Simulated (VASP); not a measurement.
## MnSi: cell size against the level of theory

Which functional gives the lattice of MnSi as experiment finds it, and is a dearer one worth its cost? The levels: LDA, PBEsol, PBE, r2SCAN, PBE + D3(BJ), r2SCAN + rVV10, vdW-DF-cx and PBE + TS. The start is a cell from a database of measured crystal structures.

Program: VASP 6.6.1. Level of theory: LDA, spin-polarised from a ferromagnetic start; plane waves and PAW (Mn_pv, Si), in the first sound run; inputs show where later runs differ. Results are calculated unless marked as measured.

**Measured values to reproduce.**

For MnSi, cubic B20 (bulk crystal), “How strongly correlated is MnSi?” (2006, arxiv:cond-mat/0601509) quotes earlier work: lattice constant a (cubic lattice constant) 4.558 Å [Quoted experimental value, measurement temperature not stated; also printed rounded as …].

Report form: the programs' logs are mostly left out.

The database entry behind the starting cell differs from later determinations by our own check (0.1 to 0.3 % short, probably kX units), so it need not match the best structure at ambient conditions.

## Step 1: The structure

Before any relaxation, the start is as follows. Symmetry: P2_13, No. 198, cubic system. Conventional cell: a = 4.548 Å, b = 4.548 Å, c = 4.548 Å, α = 90.00°, β = 90.00°, γ = 90.00°. Mn has 7 Si at 2.30 to 2.53 Å nearest. Nearest to Si lie 7 Mn at 2.30 to 2.53 Å. Farther neighbours are not listed.

Structure file:

```xyz
8
Lattice="4.5480 0.0000 0.0000 0.0000 4.5480 0.0000 0.0000 0.0000 4.5480" Properties=species:S:1:pos:R:3 pbc="T T T"
Mn    0.6276    0.6276    0.6276
Mn    1.6464    3.9204    2.9016
Mn    2.9016    1.6464    3.9204
Mn    3.9204    2.9016    1.6464
Si    3.8476    3.8476    3.8476
Si    2.9744    0.7004    1.5736
Si    1.5736    2.9744    0.7004
Si    0.7004    1.5736    2.9744
```

## Step 2: Relaxation with LDA

Properties are meant for the cell that this level of theory prefers, so cell and atoms are relaxed first (ISIF = 3) until forces and stress are small; EDIFFG sets the threshold. LDA, the lowest rung, knows the local density alone.

INCAR

```
SYSTEM = MnSi
PREC = Accurate
ENCUT = 520
EDIFF = 1E-06
NELM = 100
ISMEAR = -1
SIGMA = 0.05
LREAL = .FALSE.
ALGO = Normal
GGA = CA
NBANDS = 56
ISPIN = 2
MAGMOM = 4 4 4 4 0 0 0 0
LASPH = .TRUE.
LMAXMIX = 4
LORBIT = 11
LWAVE = .FALSE.
LCHARG = .FALSE.
KPAR = 8
IBRION = 2
NSW = 60
ISIF = 3
EDIFFG = -0.01
```

POSCAR

```
MnSi
1.0
    4.5480000000      0.0000000000      0.0000000000
    0.0000000000      4.5480000000      0.0000000000
    0.0000000000      0.0000000000      4.5480000000
Mn Si
4 4
Direct
    0.1380000000      0.1380000000      0.1380000000
    0.3620000000      0.8620000000      0.6380000000
    0.6380000000      0.3620000000      0.8620000000
    0.8620000000      0.6380000000      0.3620000000
    0.8460000000      0.8460000000      0.8460000000
    0.6540000000      0.1540000000      0.3460000000
    0.3460000000      0.6540000000      0.1540000000
    0.1540000000      0.3460000000      0.6540000000
```

KPOINTS

```
Automatic mesh
0
Gamma
4 4 4
0 0 0
```

PAW data sets: Mn_pv and Si (PBE family, release 64).

Run with:

```
mpirun -np 8 vasp_std
```

Wall time 52 s (8 MPI ranks of Intel Xeon 6975P-C (Granite Rapids), shared host); peak memory 2.4 GiB.

The moments of the start collapse, so the state is non-magnetic; other starts or orders were not tried. The k-mesh is coarse for a metal. The PAW data sets were made with PBE, though LDA sets exist; this is a small mismatch. The run keeps the 12 symmetry operations of its start, so it cannot find a distortion of lower symmetry.

Step by step:

```tsv
step	energy less that of the first step (eV)	largest force (eV/Å)	pressure (GPa)	volume (Å³)
1	0.0000	0.3234	-15.03	94.07
2	0.1912	0.6885	26.17	79.84
3	-0.3556	0.0850	-0.94	87.22
4	-0.3564	0.1039	-0.14	86.95
5	-0.3563	0.1131	0.23	86.81
6	-0.3575	0.0260	0.34	86.74
7	-0.3575	0.0151	0.39	86.73
8	-0.3574	0.0166	-0.54	87.03
9	-0.3577	0.0091	-0.04	86.86
```

```tsv
conventional cell, symmetrised	before	after	change
a (Å)	4.548	4.429	-2.6 %
b (Å)	4.548	4.429	-2.6 %
c (Å)	4.548	4.429	-2.6 %
volume (Å³/atom)	11.76	10.86	-7.7 %
```

The relaxed structure:

```cif
data_structure
_symmetry_space_group_name_H-M 'P 1'
_symmetry_Int_Tables_number 1
_cell_length_a 4.4286
_cell_length_b 4.4286
_cell_length_c 4.4286
_cell_angle_alpha 90.000
_cell_angle_beta 90.000
_cell_angle_gamma 90.000
_cell_volume 86.86
loop_
_atom_site_label
_atom_site_type_symbol
_atom_site_fract_x
_atom_site_fract_y
_atom_site_fract_z
_atom_site_occupancy
Mn1 Mn 0.13782 0.13782 0.13782 1
Mn2 Mn 0.36218 0.86218 0.63782 1
Mn3 Mn 0.63782 0.36218 0.86218 1
Mn4 Mn 0.86218 0.63782 0.36218 1
Si5 Si 0.84537 0.84537 0.84537 1
Si6 Si 0.65463 0.15463 0.34537 1
Si7 Si 0.34537 0.65463 0.15463 1
Si8 Si 0.15463 0.34537 0.65463 1
```

Numbers from this step:

```yaml
electrons: 68
bands: 56
irreducible_k_points: 11
symmetry_operations: 12
free_energy_toten: -68.5540 eV
energy_at_zero_smearing: -68.5179 eV
fermi_energy: 11.59 eV
pressure: -0.04117 GPa
moment_of_the_cell_from_the_last_line_of_the_log: 0.0081 μB
metallic: yes
scf_cycles_over_all_ionic_steps: 81
```

Spin moment in the PAW sphere by atom:

```tsv
atom	spin moment in the PAW sphere (μB)
Mn1	0.0020
Mn2	0.0020
Mn3	0.0020
Mn4	0.0020
Si5	0.0000
Si6	0.0000
Si7	0.0000
Si8	0.0000
```

It ends with a largest force of 0.009 eV/Å and a pressure of -0.04 GPa. The volume lies -7.7 % from that of the database's start, which holds the thermal and zero-point expansion of its experiment. LDA is known to overbind. The conventional cell has a = 4.429 Å. The moments are lost on the way, which shrinks a magnet's cell; a magnetic solution may have been missed.

## Step 3: Relaxation with PBEsol

This step: PBEsol, spin-polarised from a ferromagnetic start; plane waves and PAW (Mn_pv, Si) (VASP 6.6.1).

PBEsol restores the gradient expansion of exchange and is tuned for the cells of solids.

Edit INCAR of step 2 so:

```diff
@@ -9,3 +9,3 @@
 ALGO = Normal
-GGA = CA
+GGA = PS
 NBANDS = 56
```

POSCAR is that of step 2.

KPOINTS is that of step 2.

Run with:

```
mpirun -np 8 vasp_std
```

Run time: 97 s. Hardware: 8 MPI ranks; peak memory 2.8 GiB; 13 min of CPU time.

The magnetic state follows from one typed start and may not be the lowest. The PAW data sets were made with PBE, which is usual practice but a small mismatch for other functionals.

The steps of the relaxation:

```tsv
step	energy less that of the first step (eV)	largest force (eV/Å)	pressure (GPa)	volume (Å³)
1	0.0000	0.2586	-10.45	94.07
2	0.1415	0.4127	15.23	84.01
3	-0.1573	0.0460	-0.97	89.94
4	-0.1588	0.0404	-0.08	89.54
5	-0.1588	0.0389	0.17	89.45
6	-0.1590	0.0117	-0.19	89.59
7	-0.1590	0.0146	-0.18	89.57
8	-0.1590	0.0132	0.07	89.51
9	-0.1590	0.0045	-0.01	89.53
```

```tsv
conventional cell, symmetrised	before	after	change
a (Å)	4.548	4.474	-1.6 %
b (Å)	4.548	4.474	-1.6 %
c (Å)	4.548	4.474	-1.6 %
volume (Å³/atom)	11.76	11.19	-4.8 %
```

The relaxed structure:

```cif
data_structure
_symmetry_space_group_name_H-M 'P 1'
_symmetry_Int_Tables_number 1
_cell_length_a 4.4736
_cell_length_b 4.4736
_cell_length_c 4.4736
_cell_angle_alpha 90.000
_cell_angle_beta 90.000
_cell_angle_gamma 90.000
_cell_volume 89.53
loop_
_atom_site_label
_atom_site_type_symbol
_atom_site_fract_x
_atom_site_fract_y
_atom_site_fract_z
_atom_site_occupancy
Mn1 Mn 0.13721 0.13721 0.13721 1
Mn2 Mn 0.36279 0.86279 0.63721 1
Mn3 Mn 0.63721 0.36279 0.86279 1
Mn4 Mn 0.86279 0.63721 0.36279 1
Si5 Si 0.84543 0.84543 0.84543 1
Si6 Si 0.65457 0.15457 0.34543 1
Si7 Si 0.34543 0.65457 0.15457 1
Si8 Si 0.15457 0.34543 0.65457 1
```

This step gave:

```yaml
free_energy_toten: -66.3247 eV
energy_at_zero_smearing: -66.3032 eV
fermi_energy: 11.47 eV
pressure: -0.01048 GPa
moment_of_the_cell_from_the_last_line_of_the_log: 3.828 μB
scf_cycles_over_all_ionic_steps: 120
```

Spin moment in the PAW sphere by atom:

```tsv
atom	spin moment in the PAW sphere (μB)
Mn1	1.00
Mn2	1.00
Mn3	1.00
Mn4	1.00
Si5	-0.04
Si6	-0.04
Si7	-0.04
Si8	-0.04
```

It ends at 11.19 Å³/atom, -4.8 % from the start, with -0.01 GPa left. The conventional cell has a = 4.474 Å. The largest moment is 1.00 μB.

## Step 4: Relaxation with PBE

This step: PBE, spin-polarised from a ferromagnetic start; plane waves and PAW (Mn_pv, Si) (VASP 6.6.1).

PBE, the usual starting point, adds the gradient of the density.

Edit INCAR of step 3 so:

```diff
@@ -9,3 +9,3 @@
 ALGO = Normal
-GGA = PS
+GGA = PE
 NBANDS = 56
```

POSCAR is that of step 3.

KPOINTS is that of step 3.

Run with:

```
mpirun -np 8 vasp_std
```

Run time: 47 s. Hardware: 8 MPI ranks; peak memory 2.7 GiB; 6.2 min of CPU time.

Relaxation path:

```tsv
step	energy less that of the first step (eV)	largest force (eV/Å)	pressure (GPa)	volume (Å³)
1	0.0000	0.2314	-4.39	94.07
2	0.0141	0.1080	6.08	89.75
3	-0.0306	0.0879	0.12	92.09
4	-0.0306	0.0845	0.22	92.05
5	-0.0318	0.0270	0.13	92.14
6	-0.0320	0.0074	0.05	92.18
```

```tsv
conventional cell, symmetrised	before	after	change
a (Å)	4.548	4.517	-0.7 %
b (Å)	4.548	4.517	-0.7 %
c (Å)	4.548	4.517	-0.7 %
volume (Å³/atom)	11.76	11.52	-2.0 %
```

The atoms that moved most (Å, as changes of fractional coordinates times the final cell):

```tsv
atom	dx	dy	dz	length
Mn1	-0.006	-0.006	-0.006	0.011
Mn4	0.006	-0.006	0.006	0.011
Mn2	0.006	0.006	-0.006	0.011
Mn3	-0.006	0.006	0.006	0.011
```

Final coordinates:

```cif
data_structure
_symmetry_space_group_name_H-M 'P 1'
_symmetry_Int_Tables_number 1
_cell_length_a 4.5173
_cell_length_b 4.5173
_cell_length_c 4.5173
_cell_angle_alpha 90.000
_cell_angle_beta 90.000
_cell_angle_gamma 90.000
_cell_volume 92.18
loop_
_atom_site_label
_atom_site_type_symbol
_atom_site_fract_x
_atom_site_fract_y
_atom_site_fract_z
_atom_site_occupancy
Mn1 Mn 0.13658 0.13658 0.13658 1
Mn2 Mn 0.36342 0.86342 0.63658 1
Mn3 Mn 0.63658 0.36342 0.86342 1
Mn4 Mn 0.86342 0.63658 0.36342 1
Si5 Si 0.84539 0.84539 0.84539 1
Si6 Si 0.65461 0.15461 0.34539 1
Si7 Si 0.34539 0.65461 0.15461 1
Si8 Si 0.15461 0.34539 0.65461 1
```

Spin moment in the PAW sphere by atom:

```tsv
atom	spin moment in the PAW sphere (μB)
Mn1	1.05
Mn2	1.05
Mn3	1.05
Mn4	1.05
Si5	-0.05
Si6	-0.05
Si7	-0.05
Si8	-0.05
```

It ends at 11.52 Å³/atom, -2.0 % from the start, with 0.05 GPa left. The conventional cell has a = 4.517 Å. Against its usual tendency, PBE gives a cell smaller than the listed one. The largest moment is 1.05 μB.

## Step 5: Relaxation with r2SCAN

This step: r2SCAN, spin-polarised from a ferromagnetic start; plane waves and PAW (Mn_pv, Si) (VASP 6.6.1).

r2SCAN adds the kinetic-energy density, costs more than a GGA and is run with LASPH.

Edit INCAR of step 4 so:

```diff
@@ -9,3 +9,4 @@
 ALGO = Normal
-GGA = PE
+METAGGA = R2SCAN
+LASPH = .TRUE.
 NBANDS = 56
@@ -13,3 +14,2 @@
 MAGMOM = 4 4 4 4 0 0 0 0
-LASPH = .TRUE.
 LMAXMIX = 4
```

POSCAR is that of step 4.

KPOINTS is that of step 4.

Run with:

```
mpirun -np 8 vasp_std
```

The job ended after 2.8 min (8 MPI ranks; peak memory 2.9 GiB).

SCAN-type functionals tend to overstate the moments of itinerant magnets.

Step by step:

```tsv
step	energy less that of the first step (eV)	largest force (eV/Å)	pressure (GPa)	volume (Å³)
1	0.0000	0.1888	1.27	94.07
2	-0.0044	0.0170	-1.48	95.34
3	-0.0063	0.0714	-0.54	94.90
4	-0.0063	0.0758	-0.47	94.87
5	-0.0076	0.0142	-0.02	94.60
6	-0.0076	0.0157	0.03	94.58
7	-0.0076	0.0134	0.02	94.59
8	-0.0077	0.0097	0.05	94.60
```

```tsv
conventional cell, symmetrised	before	after	change
a (Å)	4.548	4.556	+0.2 %
b (Å)	4.548	4.556	+0.2 %
c (Å)	4.548	4.556	+0.2 %
volume (Å³/atom)	11.76	11.82	+0.6 %
```

The atoms that moved most (Å, as changes of fractional coordinates times the final cell):

```tsv
atom	dx	dy	dz	length
Mn1	0.007	0.007	0.007	0.011
Mn3	0.007	-0.007	-0.007	0.011
Mn4	-0.007	0.007	-0.007	0.011
Mn2	-0.007	-0.007	0.007	0.011
Si6	0.003	0.003	-0.003	0.006
Si7	-0.003	0.003	0.003	0.006
Si8	0.003	-0.003	0.003	0.006
Si5	-0.003	-0.003	-0.003	0.006
```

Final coordinates:

```xyz
8
Lattice="4.5564 0.0000 0.0000 0.0000 4.5564 0.0000 0.0000 0.0000 4.5564" Properties=species:S:1:pos:R:3 pbc="T T T"
Mn    0.6354    0.6354    0.6354
Mn    1.6429    3.9211    2.9136
Mn    2.9136    1.6429    3.9211
Mn    3.9211    2.9136    1.6429
Si    3.8513    3.8513    3.8513
Si    2.9833    0.7051    1.5731
Si    1.5731    2.9833    0.7051
Si    0.7051    1.5731    2.9833
```

It ends at 11.82 Å³/atom, +0.6 % from the start, with 0.05 GPa left. The conventional cell has a = 4.556 Å. The largest moment is 2.26 μB.

## Step 6: Relaxation with PBE + D3(BJ)

This step: PBE with D3(BJ), spin-polarised from a ferromagnetic start; plane waves and PAW (Mn_pv, Si) (VASP 6.6.1).

A dispersion term adds the long-range attraction that semilocal functionals lack. D3 with Becke-Johnson damping keeps a finite attraction at short range.

Edit INCAR of step 5 so:

```diff
@@ -9,4 +9,4 @@
 ALGO = Normal
-METAGGA = R2SCAN
-LASPH = .TRUE.
+GGA = PE
+IVDW = 12
 NBANDS = 56
@@ -14,2 +14,3 @@
 MAGMOM = 4 4 4 4 0 0 0 0
+LASPH = .TRUE.
 LMAXMIX = 4
```

POSCAR is that of step 5.

KPOINTS is that of step 5.

Run with:

```
mpirun -np 8 vasp_std
```

Run time: 46 s. Hardware: 8 MPI ranks; peak memory 2.8 GiB; 6 min of CPU time.

Dispersion corrections of this kind ignore metallic screening and tend to overbind metals.

It ends at 11.18 Å³/atom, -4.9 % from the start, with -0.01 GPa left. The conventional cell has a = 4.472 Å. The largest moment is 1.03 μB. Against plain PBE, the dispersion term moves a by -1.0 %.

## Step 7: Relaxation with r2SCAN + rVV10

This step: r2SCAN with rVV10, spin-polarised from a ferromagnetic start; plane waves and PAW (Mn_pv, Si) (VASP 6.6.1).

LUSE_VDW switches on a nonlocal correlation term for dispersion.

Edit INCAR of step 6 so:

```diff
@@ -9,4 +9,8 @@
 ALGO = Normal
-GGA = PE
-IVDW = 12
+METAGGA = R2SCAN
+LUSE_VDW = .TRUE.
+IVDW_NL = 2
+BPARAM = 11.95
+CPARAM = 0.0093
+LASPH = .TRUE.
 NBANDS = 56
@@ -14,3 +18,2 @@
 MAGMOM = 4 4 4 4 0 0 0 0
-LASPH = .TRUE.
 LMAXMIX = 4
```

POSCAR is that of step 6.

KPOINTS is that of step 6.

Run with:

```
mpirun -np 8 vasp_std
```

Wall time 5.5 min (8 MPI ranks); peak memory 4.3 GiB; 44 min of CPU time.

Spin moment in the PAW sphere by atom:

```tsv
atom	spin moment in the PAW sphere (μB)
Mn1	2.25
Mn2	2.25
Mn3	2.25
Mn4	2.25
Si5	-0.14
Si6	-0.14
Si7	-0.14
Si8	-0.14
```

It ends at 11.76 Å³/atom, under 0.05 % from the start, with 0.00 GPa left. The conventional cell has a = 4.548 Å. The largest moment is 2.25 μB. Against plain r2SCAN, the dispersion term moves a by -0.2 %.

## Step 8: Relaxation with vdW-DF-cx

This step: vdW-DF-cx, spin-polarised from a ferromagnetic start; plane waves and PAW (Mn_pv, Si) (VASP 6.6.1).

vdW-DF-cx takes its exchange from the same plasmon model as its correlation.

Edit INCAR of step 7 so:

```diff
@@ -9,7 +9,5 @@
 ALGO = Normal
-METAGGA = R2SCAN
+GGA = CX
+AGGAC = 0
 LUSE_VDW = .TRUE.
-IVDW_NL = 2
-BPARAM = 11.95
-CPARAM = 0.0093
 LASPH = .TRUE.
```

POSCAR is that of step 7.

KPOINTS is that of step 7.

Run with:

```
mpirun -np 8 vasp_std
```

The job ended after 3.5 min (8 MPI ranks; peak memory 4.9 GiB).

Spin moment in the PAW sphere by atom:

```tsv
atom	spin moment in the PAW sphere (μB)
Mn1	0.989
Mn2	0.989
Mn3	0.989
Mn4	0.989
Si5	-0.041
Si6	-0.041
Si7	-0.041
Si8	-0.041
```

It ends at 11.28 Å³/atom, -4.0 % from the start, with 0.08 GPa left. The conventional cell has a = 4.486 Å. The largest moment is 0.99 μB.

## Step 9: Relaxation with PBE + TS

This step: PBE with TS, spin-polarised from a ferromagnetic start; plane waves and PAW (Mn_pv, Si) (VASP 6.6.1).

The Tkatchenko-Scheffler scheme scales free-atom polarisabilities by Hirshfeld volumes.

Edit INCAR of step 8 so:

```diff
@@ -9,6 +9,4 @@
 ALGO = Normal
-GGA = CX
-AGGAC = 0
-LUSE_VDW = .TRUE.
-LASPH = .TRUE.
+GGA = PE
+IVDW = 20
 NBANDS = 56
@@ -16,2 +14,3 @@
 MAGMOM = 4 4 4 4 0 0 0 0
+LASPH = .TRUE.
 LMAXMIX = 4
```

POSCAR is that of step 8.

KPOINTS is that of step 8.

Run with:

```
mpirun -np 8 vasp_std
```

The job ended after 84 s (8 MPI ranks; peak memory 2.7 GiB; 11 min of CPU time).

It ends at 10.85 Å³/atom, -7.7 % from the start, with 0.03 GPa left. The conventional cell has a = 4.428 Å. The moments are lost on the way, which shrinks a magnet's cell; a magnetic solution may have been missed. Against plain PBE, the dispersion term moves a by -2.0 %.

## Step 10: The cells as a table

This step: relaxed cells at several levels; plane waves and PAW (VASP 6.6.1).

Derived from the runs above.

Lengths are those of the conventional cell; cost is the wall time of each run, as given at its step, times its ranks, without the set-up around it. Results by level, by row:

```tsv
level	volume (Å³/atom)	change from the start (%)	a (Å)	largest site moment (μB)	cost (core minutes)
LDA	10.86	-7.7	4.429	0.002	6.93
PBEsol	11.19	-4.8	4.474	1.001	12.9
PBE	11.52	-2	4.517	1.051	6.27
r2SCAN	11.82	0.6	4.556	2.263	22.7
PBE + D3(BJ)	11.18	-4.9	4.472	1.026	6.13
r2SCAN + rVV10	11.76	0	4.548	2.254	43.7
vdW-DF-cx	11.28	-4	4.486	0.989	27.9
PBE + TS	10.85	-7.7	4.428	0.002	11.2
```

## Step 11: What came out

```
volume, LDA            : 10.86 Å³/atom
volume, PBEsol         : 11.19 Å³/atom
volume, PBE            : 11.52 Å³/atom
volume, r2SCAN         : 11.82 Å³/atom
volume, PBE + D3(BJ)   : 11.18 Å³/atom
volume, r2SCAN + rVV10 : 11.76 Å³/atom
volume, vdW-DF-cx      : 11.28 Å³/atom
volume, PBE + TS       : 10.85 Å³/atom
```

What this shows: For MnSi the levels give volumes between 10.85 Å³/atom (PBE + TS) and 11.82 Å³/atom (r2SCAN), a spread of 9.0 %, while the cost of the finished runs spans a factor of 7.1. Within 1 % of experiment on every length: PBE, r2SCAN and r2SCAN + rVV10. The nearest, r2SCAN, took 3.6 times the core time of PBE and lowers the largest miss from 0.89 to 0.03 %. Thermal and zero-point expansion, often some tenths of a per cent in length, bear on this order: with the measured lengths lowered by an assumed 0.4 % the nearest becomes r2SCAN + rVV10. The costs hold the number of ionic steps as well as the price of the functional. SCAN-type functionals tend to overstate the moments of itinerant magnets. r2SCAN and r2SCAN + rVV10 ended with a moment of the cell far from the others (8.1 and 8.0 against about 3.9 μB), so in another magnetic state, which bears on the volume. LDA and PBE + TS ended without moments and the others with them, so the comparison mixes magnetic states. The closing table has room for seven levels; vdW-DF-cx stands in the table of levels alone. Adding D3(BJ) to PBE changes the volume by -3.0 % (a by -1.0 %). Adding rVV10 to r2SCAN changes the volume by -0.6 % (a by -0.2 %). Adding TS to PBE changes the volume by -5.8 % (a by -2.0 %). Pairwise corrections of the D and TS kind ignore the screening in a metal, so they may overbind here. Within 0.02 Å all end in space group P2_13; the runs can't lower the symmetry of the start. The k-sampling is coarse for a metal, so the Fermi level, moments, pressures and the shape of the cell carry errors. Only the typed magnetic starts were tried, so the magnetic ground state may differ and with it the other results. The largest site moment differs between levels, from 0.00 μB (LDA) to 2.26 μB (r2SCAN); larger moments and larger volumes go together in magnets, so the two can't be judged apart. Each is a single relaxation on the plane waves of the start cell, so larger changes of volume carry a basis-set error that was not tested here.

Calculation against experiment:

| quantity | measured | LDA | PBEsol | PBE | r2SCAN | PBE + D3(BJ) | r2SCAN + rVV10 | PBE + TS |
| --- | --- | --- | --- | --- | --- | --- | --- | --- |
| lattice constant a (Å) | 4.558 | 4.429 (-2.8 %) | 4.474 (-1.9 %) | 4.517 (-0.9 %) | 4.556 (-0.0 %) | 4.472 (-1.9 %) | 4.548 (-0.2 %) | 4.428 (-2.9 %) |

Measured values from arxiv:cond-mat/0601509 (2006).

How well it matches: For the lattice constant a, of the levels listed nearest comes r2SCAN (-0.0 %) and farthest PBE + TS (-2.9 %). The magnetic state of these runs (an ordered one) need not be that of the sample, so the match is not graded. For lattice constants the calculation has a static lattice, without zero-point motion or thermal expansion.

[Lines on the potential files, build, host, timing and source positions are cut from VASP's logs without a mark.]

[Logs are printed without paths, hosts, clocks, repeated set-up lines and the standing remarks that a program may print on its own settings, such as how far it seeks lower states.]

[Hosts, paths, dates, database ids (printed as entryN), source tags and the programs' standing remarks are cut or masked in the printed files.]

[A measured line is paired with the nearest computed mode of its activity, which favours agreement.]

[In band tables of VASP the shares of atoms and orbitals are scaled to a sum of 1 inside the atoms' spheres.]
